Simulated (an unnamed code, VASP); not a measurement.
**LuTe in two plane-wave programs**

Aim: how closely do two programs agree when they are given the same cell, functional and k mesh? The cell is taken from a series of runs on this material, whose earlier steps may have relaxed, scaled, displaced or heated it; both programs get it as it stands.

Method: plane waves, with VASP 6.6.1 beside it; PBEsol, in the unnamed code.

## Step 1: Set-up

It takes space group Fm-3m (No. 225, cubic). The conventional cell has a = 5.890 Å, b = 5.890 Å, c = 5.890 Å, α = 90.00°, β = 90.00°, γ = 90.00°. Nearest to Lu lie 6 Te at 2.94 Å. Te has 6 Lu at 2.94 Å nearest. Farther neighbours and most contacts between anions are not listed.

Structure file:

```cif
data_structure
_symmetry_space_group_name_H-M 'P 1'
_symmetry_Int_Tables_number 1
_cell_length_a 4.1646
_cell_length_b 4.1646
_cell_length_c 4.1646
_cell_angle_alpha 60.000
_cell_angle_beta 60.000
_cell_angle_gamma 60.000
_cell_volume 51.08
loop_
_atom_site_label
_atom_site_type_symbol
_atom_site_fract_x
_atom_site_fract_y
_atom_site_fract_z
_atom_site_occupancy
Lu1 Lu 0.00000 0.00000 0.00000 1
Te2 Te 0.50000 0.50000 0.50000 1
```

## Step 2: VASP: zone-centre phonons, PBEsol

Second derivatives magnify differences that forces hide, and they need a tight electronic threshold.

Lines of VASP's logs that name or quote its potential files are left out.

Input file INCAR:

```
SYSTEM = LuTe
PREC = Accurate
ENCUT = 500
EDIFF = 1E-08
NELM = 120
ISMEAR = 1
SIGMA = 0.2
LREAL = .FALSE.
ALGO = Normal
GGA = PS
NBANDS = 13
LORBIT = 11
LWAVE = .FALSE.
LCHARG = .FALSE.
ISIF = 2
IBRION = 8
LASPH = .TRUE.
GGA_COMPAT = .FALSE.
KPAR = 2
```

Input file POSCAR:

```
LuTe
1.0
    0.0000000000      2.9448437320      2.9448437320
    2.9448437320      0.0000000000      2.9448437320
    2.9448437320      2.9448437320      0.0000000000
Lu Te
1 1
Direct
    0.0000000000      0.0000000000      0.0000000000
    0.5000000000      0.5000000000      0.5000000000
```

Input file KPOINTS:

```
Automatic mesh
0
Gamma
12 12 12
0 0 0
```

The projector-augmented-wave data sets are Lu_3 and Te (PBE family, release 64).

Started as:

```bash
> mpirun -np 2 vasp_std
```

Numbers of over 12 decimals in the logs are rounded to 6 here.

What it wrote:

```text
[banner, memory and clock lines left out]
running    2 mpi-ranks, on    1 nodes
 distrk:  each k-point on    1 cores,    2 groups
 distr:  one band on    1 cores,    1 groups

 POSCAR found type information on POSCAR LuTe
 POSCAR found :  2 types and       2 ions
|                                                                             |
|               ----> ADVICE to this user running VASP <----                  |
|                                                                             |
|     You enforced a specific xc type in the INCAR file but a different       |
|     [... a line on the potential file left out ...]
|     I HOPE YOU KNOW WHAT YOU ARE DOING!                                     |
|                                                                             |

 LDA part: xc-table for (Slater+PW92), standard interpolation
 POSCAR, INCAR and KPOINTS ok, starting setup
 FFT: planning ... GRIDC
 FFT: planning ... GRID_SOFT
 FFT: planning ... GRID
 WAVECAR not read
 entering main loop
       N       E                     dE             d eps       ncg     rms          rms(c)
DAV:   1     0.462034254387E+02    0.46203E+02   -0.64281E+03  2828   0.110E+03
DAV:   2    -0.849130644610E+01   -0.54695E+02   -0.51238E+02  3169   0.413E+02
DAV:   3    -0.106648638267E+02   -0.21736E+01   -0.21516E+01  2740   0.545E+01
DAV:   4    -0.106925429626E+02   -0.27679E-01   -0.27137E-01  2969   0.430E+00
DAV:   5    -0.106932376377E+02   -0.69468E-03   -0.69450E-03  2561   0.586E-01    0.201E+01
DAV:   6    -0.106684053700E+02    0.24832E-01   -0.70642E-02  3133   0.495E+00    0.123E+01
DAV:   7    -0.106813932336E+02   -0.12988E-01   -0.55849E-02  3123   0.501E+00    0.418E-01
DAV:   8    -0.106784927476E+02    0.29005E-02   -0.12352E-02  3167   0.167E+00    0.878E-02
DAV:   9    -0.106785058805E+02   -0.13133E-04   -0.39725E-04  2507   0.158E-01    0.549E-02
DAV:  10    -0.106785047327E+02    0.11478E-05   -0.41787E-05  3103   0.552E-02    0.289E-02
DAV:  11    -0.106785036166E+02    0.11161E-05   -0.80536E-06  3173   0.354E-02    0.145E-02
DAV:  12    -0.106785031492E+02    0.46737E-06   -0.71527E-07  3201   0.132E-02    0.339E-03
DAV:  13    -0.106785030850E+02    0.64233E-07   -0.84772E-08  2661   0.324E-03    0.691E-04
DAV:  14    -0.106785030827E+02    0.22723E-08   -0.23801E-09  1036   0.393E-04
   1 F= -.10678503E+02 E0= -.10679743E+02  d E =0.371936E-02
 Linear response reoptimize wavefunctions to high precision
DAV:   1    -0.106785030765E+02    0.61775E-08   -0.53808E-10  1501   0.854E-04
DAV:   2    -0.106785030766E+02   -0.42292E-10   -0.29882E-10  1141   0.230E-04
 Linear response DOF=           2
 Linear response progress:
  Degree of freedom:   1/  2
       N       E                     dE             d eps       ncg     rms          rms(c)
RMM:   1    -0.295001760382E+00   -0.29500E+00   -0.24453E+02  4262   0.932E+02
RMM:   2    -0.885735219591E-01    0.20643E+00   -0.25371E-01 10624   0.386E+00    0.214E-01
RMM:   3    -0.892130093504E-01   -0.63949E-03   -0.69337E-03  9303   0.105E+00    0.986E-02
RMM:   4    -0.893462209378E-01   -0.13321E-03   -0.15166E-03 10315   0.368E-01    0.230E-02
RMM:   5    -0.893778777807E-01   -0.31657E-04   -0.10311E-04 10807   0.647E-02    0.966E-03
RMM:   6    -0.894038563561E-01   -0.25979E-04   -0.16381E-05 10268   0.338E-02    0.166E-03
RMM:   7    -0.894026238644E-01    0.12325E-05   -0.24152E-06 10856   0.663E-03    0.727E-04
RMM:   8    -0.894029577041E-01   -0.33384E-06   -0.43442E-07 10773   0.215E-03    0.250E-04
RMM:   9    -0.894022538021E-01    0.70390E-06   -0.88782E-08 10571   0.807E-04    0.981E-05
RMM:  10    -0.894024179932E-01   -0.16419E-06   -0.16918E-09 10334   0.345E-04    0.365E-05
RMM:  11    -0.894024342950E-01   -0.16302E-07    0.43631E-08 10116   0.205E-04    0.969E-06
RMM:  12    -0.894024505987E-01   -0.16304E-07   -0.12756E-08 11205   0.587E-05    0.518E-06
RMM:  13    -0.894024583112E-01   -0.77125E-08    0.38065E-09 10622   0.260E-05    0.492E-06
 first order change of Fermi-energy   0.31682E-03
 force on displaced ion       1 direction 1 :  -7.226   0.000   0.000
 Linear response progress:
  Degree of freedom:   2/  2
       N       E                     dE             d eps       ncg     rms          rms(c)
RMM:   1    -0.523227246448E-01   -0.52323E-01   -0.15061E-02  8300   0.110E+01
RMM:   2    -0.462722389394E-01    0.60505E-02   -0.62969E-03  8325   0.976E-01    0.203E-01
RMM:   3    -0.467377601628E-01   -0.46552E-03   -0.20236E-03  9454   0.288E-01    0.119E-01
RMM:   4    -0.469186029523E-01   -0.18084E-03   -0.16176E-04  9636   0.825E-02    0.676E-02
RMM:   5    -0.471024388926E-01   -0.18384E-03   -0.30994E-05  9473   0.410E-02    0.962E-03
RMM:   6    -0.470990956050E-01    0.33433E-05   -0.32037E-06  9053   0.207E-02    0.562E-03
RMM:   7    -0.471002319447E-01   -0.11363E-05   -0.33325E-07  9688   0.432E-03    0.325E-03
RMM:   8    -0.470983647327E-01    0.18672E-05   -0.33952E-08  9190   0.201E-03    0.848E-04
RMM:   9    -0.470998051464E-01   -0.14404E-05   -0.80666E-09  8531   0.121E-03    0.245E-04
RMM:  10    -0.470997832780E-01    0.21868E-07   -0.21665E-09  9842   0.330E-04    0.267E-05
RMM:  11    -0.470998852778E-01   -0.10200E-06    0.28508E-09  9770   0.912E-05    0.153E-05
RMM:  12    -0.470998415320E-01    0.43746E-07    0.20429E-09  9550   0.384E-05    0.803E-06
RMM:  13    -0.470998421298E-01   -0.59787E-09    0.55048E-12 10070   0.144E-05    0.747E-06
 first order change of Fermi-energy   0.13055E-03
 force on displaced ion       2 direction 1 :  -7.223   0.000   0.000
 Linear response finished
```

OUTCAR, selected parts (step 2):

```text
ion  position               nearest neighbor table
   1  0.000  0.000  0.000-   2 2.94   2 2.94   2 2.94   2 2.94   2 2.94   2 2.94
   2  0.500  0.500  0.500-   1 2.94   1 2.94   1 2.94   1 2.94   1 2.94   1 2.94

  LATTYP: Found a face centered cubic cell.
 ALAT       =     5.8896874640

 Subroutine GETGRP returns: Found 48 space group operations
 (whereof 48 operations were pure point group operations)

The static configuration has the point symmetry O_h .

 Found     72 irreducible k-points:

   k-points           NKPTS =     72   k-points in BZ     NKDIM =     72   number of bands    NBANDS=     13

   dimension x,y,z NGX =    30 NGY =   30 NGZ =   30
   dimension x,y,z NGXF=    60 NGYF=   60 NGZF=   60

   ENCUT  =  500.0 eV  36.75 Ry    6.06 a.u.   7.59  7.59  7.59*2*pi/ulx,y,z

   NELECT =      15.0000    total number of electrons

 k-points in reciprocal lattice and weights: Automatic mesh
   0.00000000  0.00000000  0.00000000       0.001
   0.08333333  0.00000000  0.00000000       0.005
   0.16666667  0.00000000  0.00000000       0.005
   0.25000000  0.00000000  0.00000000       0.005
   0.33333333  0.00000000  0.00000000       0.005
   0.41666667  0.00000000  0.00000000       0.005
   0.50000000  0.00000000  0.00000000       0.002
   0.08333333  0.08333333  0.00000000       0.003
   0.16666667  0.08333333  0.00000000       0.014
[...]
-0.33333333  0.50000000  0.16666667       0.007
  -0.25000000  0.50000000  0.25000000       0.003

 average (electrostatic) potential at core
       1 -28.9511       2 -87.9945

  Total        0.7970368      0.7970368      0.7970368      0.0000000      0.0000000      0.0000000
  in kB       25.0018534     25.0018534     25.0018534      0.0000000      0.0000000      0.0000000
  external PRESSURE =      25.0018534 kB  Pullay stress =       0.0000000 kB

  energy-cutoff  :      500.00
  volume of cell :       51.08
      direct lattice vectors                 reciprocal lattice vectors
     0.000000000  2.944843732  2.944843732    -0.169788296  0.169788296  0.169788296
     2.944843732  0.000000000  2.944843732     0.169788296 -0.169788296  0.169788296
     2.944843732  2.944843732  0.000000000     0.169788296  0.169788296 -0.169788296

 POSITION                                       TOTAL-FORCE (eV/Angst)
 -----------------------------------------------------------------------------------
      0.00000      0.00000      0.00000         0.000000     -0.000000      0.000000
      2.94484      2.94484      2.94484        -0.000000      0.000000     -0.000000
 -----------------------------------------------------------------------------------
    total drift:                               -0.000000      0.000000      0.000000

 Eigenvectors and eigenvalues of the dynamical matrix
 ----------------------------------------------------

   1 f  =    4.891652 THz    30.735159 2PiTHz  163.167961 cm-1    20.230240 meV
             X         Y         Z           dx          dy          dz
      0.000000  0.000000  0.000000     0.000000    0.649462    0.000000
      2.944844  2.944844  2.944844     0.000000   -0.760394    0.000000

   2 f  =    4.891652 THz    30.735159 2PiTHz  163.167961 cm-1    20.230240 meV
             X         Y         Z           dx          dy          dz
      0.000000  0.000000  0.000000    -0.649462    0.000000    0.000000
      2.944844  2.944844  2.944844     0.760394    0.000000    0.000000

   3 f  =    4.891652 THz    30.735159 2PiTHz  163.167961 cm-1    20.230240 meV
             X         Y         Z           dx          dy          dz
      0.000000  0.000000  0.000000     0.000000    0.000000   -0.649462
      2.944844  2.944844  2.944844     0.000000    0.000000    0.760394

   4 f/i=    0.000378 THz     0.002376 2PiTHz    0.012612 cm-1     0.001564 meV
             X         Y         Z           dx          dy          dz
      0.000000  0.000000  0.000000     0.760394    0.000000    0.000000
      2.944844  2.944844  2.944844     0.649462    0.000000    0.000000

   5 f/i=    0.000378 THz     0.002376 2PiTHz    0.012612 cm-1     0.001564 meV
             X         Y         Z           dx          dy          dz
      0.000000  0.000000  0.000000     0.000000   -0.760394    0.000000
      2.944844  2.944844  2.944844     0.000000   -0.649462    0.000000

   6 f/i=    0.000378 THz     0.002376 2PiTHz    0.012612 cm-1     0.001564 meV
             X         Y         Z           dx          dy          dz
      0.000000  0.000000  0.000000     0.000000    0.000000    0.760394
      2.944844  2.944844  2.944844     0.000000    0.000000    0.649462

 ELASTIC MODULI CONTR FROM IONIC RELAXATION (kBar)
 Direction    XX          YY          ZZ          XY          YZ          ZX
 --------------------------------------------------------------------------------
 XX           0.0000      0.0000      0.0000      0.0000      0.0000      0.0000
 YY           0.0000      0.0000      0.0000      0.0000      0.0000      0.0000
 ZZ           0.0000      0.0000      0.0000      0.0000      0.0000      0.0000
 XY           0.0000      0.0000      0.0000      0.0000      0.0000      0.0000
 YZ           0.0000      0.0000      0.0000      0.0000      0.0000      0.0000
 ZX           0.0000      0.0000      0.0000      0.0000      0.0000      0.0000
 --------------------------------------------------------------------------------
```

The data set Lu_3 holds the 4f electrons frozen in the core, so no f bands or f moments appear.

(Continued in part 2 of 2.)

[Lines on the potential files, build, host, timing and source positions are cut from VASP's logs without a mark.]

[Logs are printed without paths, hosts, clocks, repeated set-up lines and the standing remarks that a program may print on its own settings, such as how far it seeks lower states.]

[Hosts, paths, dates, database ids (printed as entryN), source tags and the programs' standing remarks are cut or masked in the printed files.]

[VASP runs that did not converge can be left out without a line of their own.]
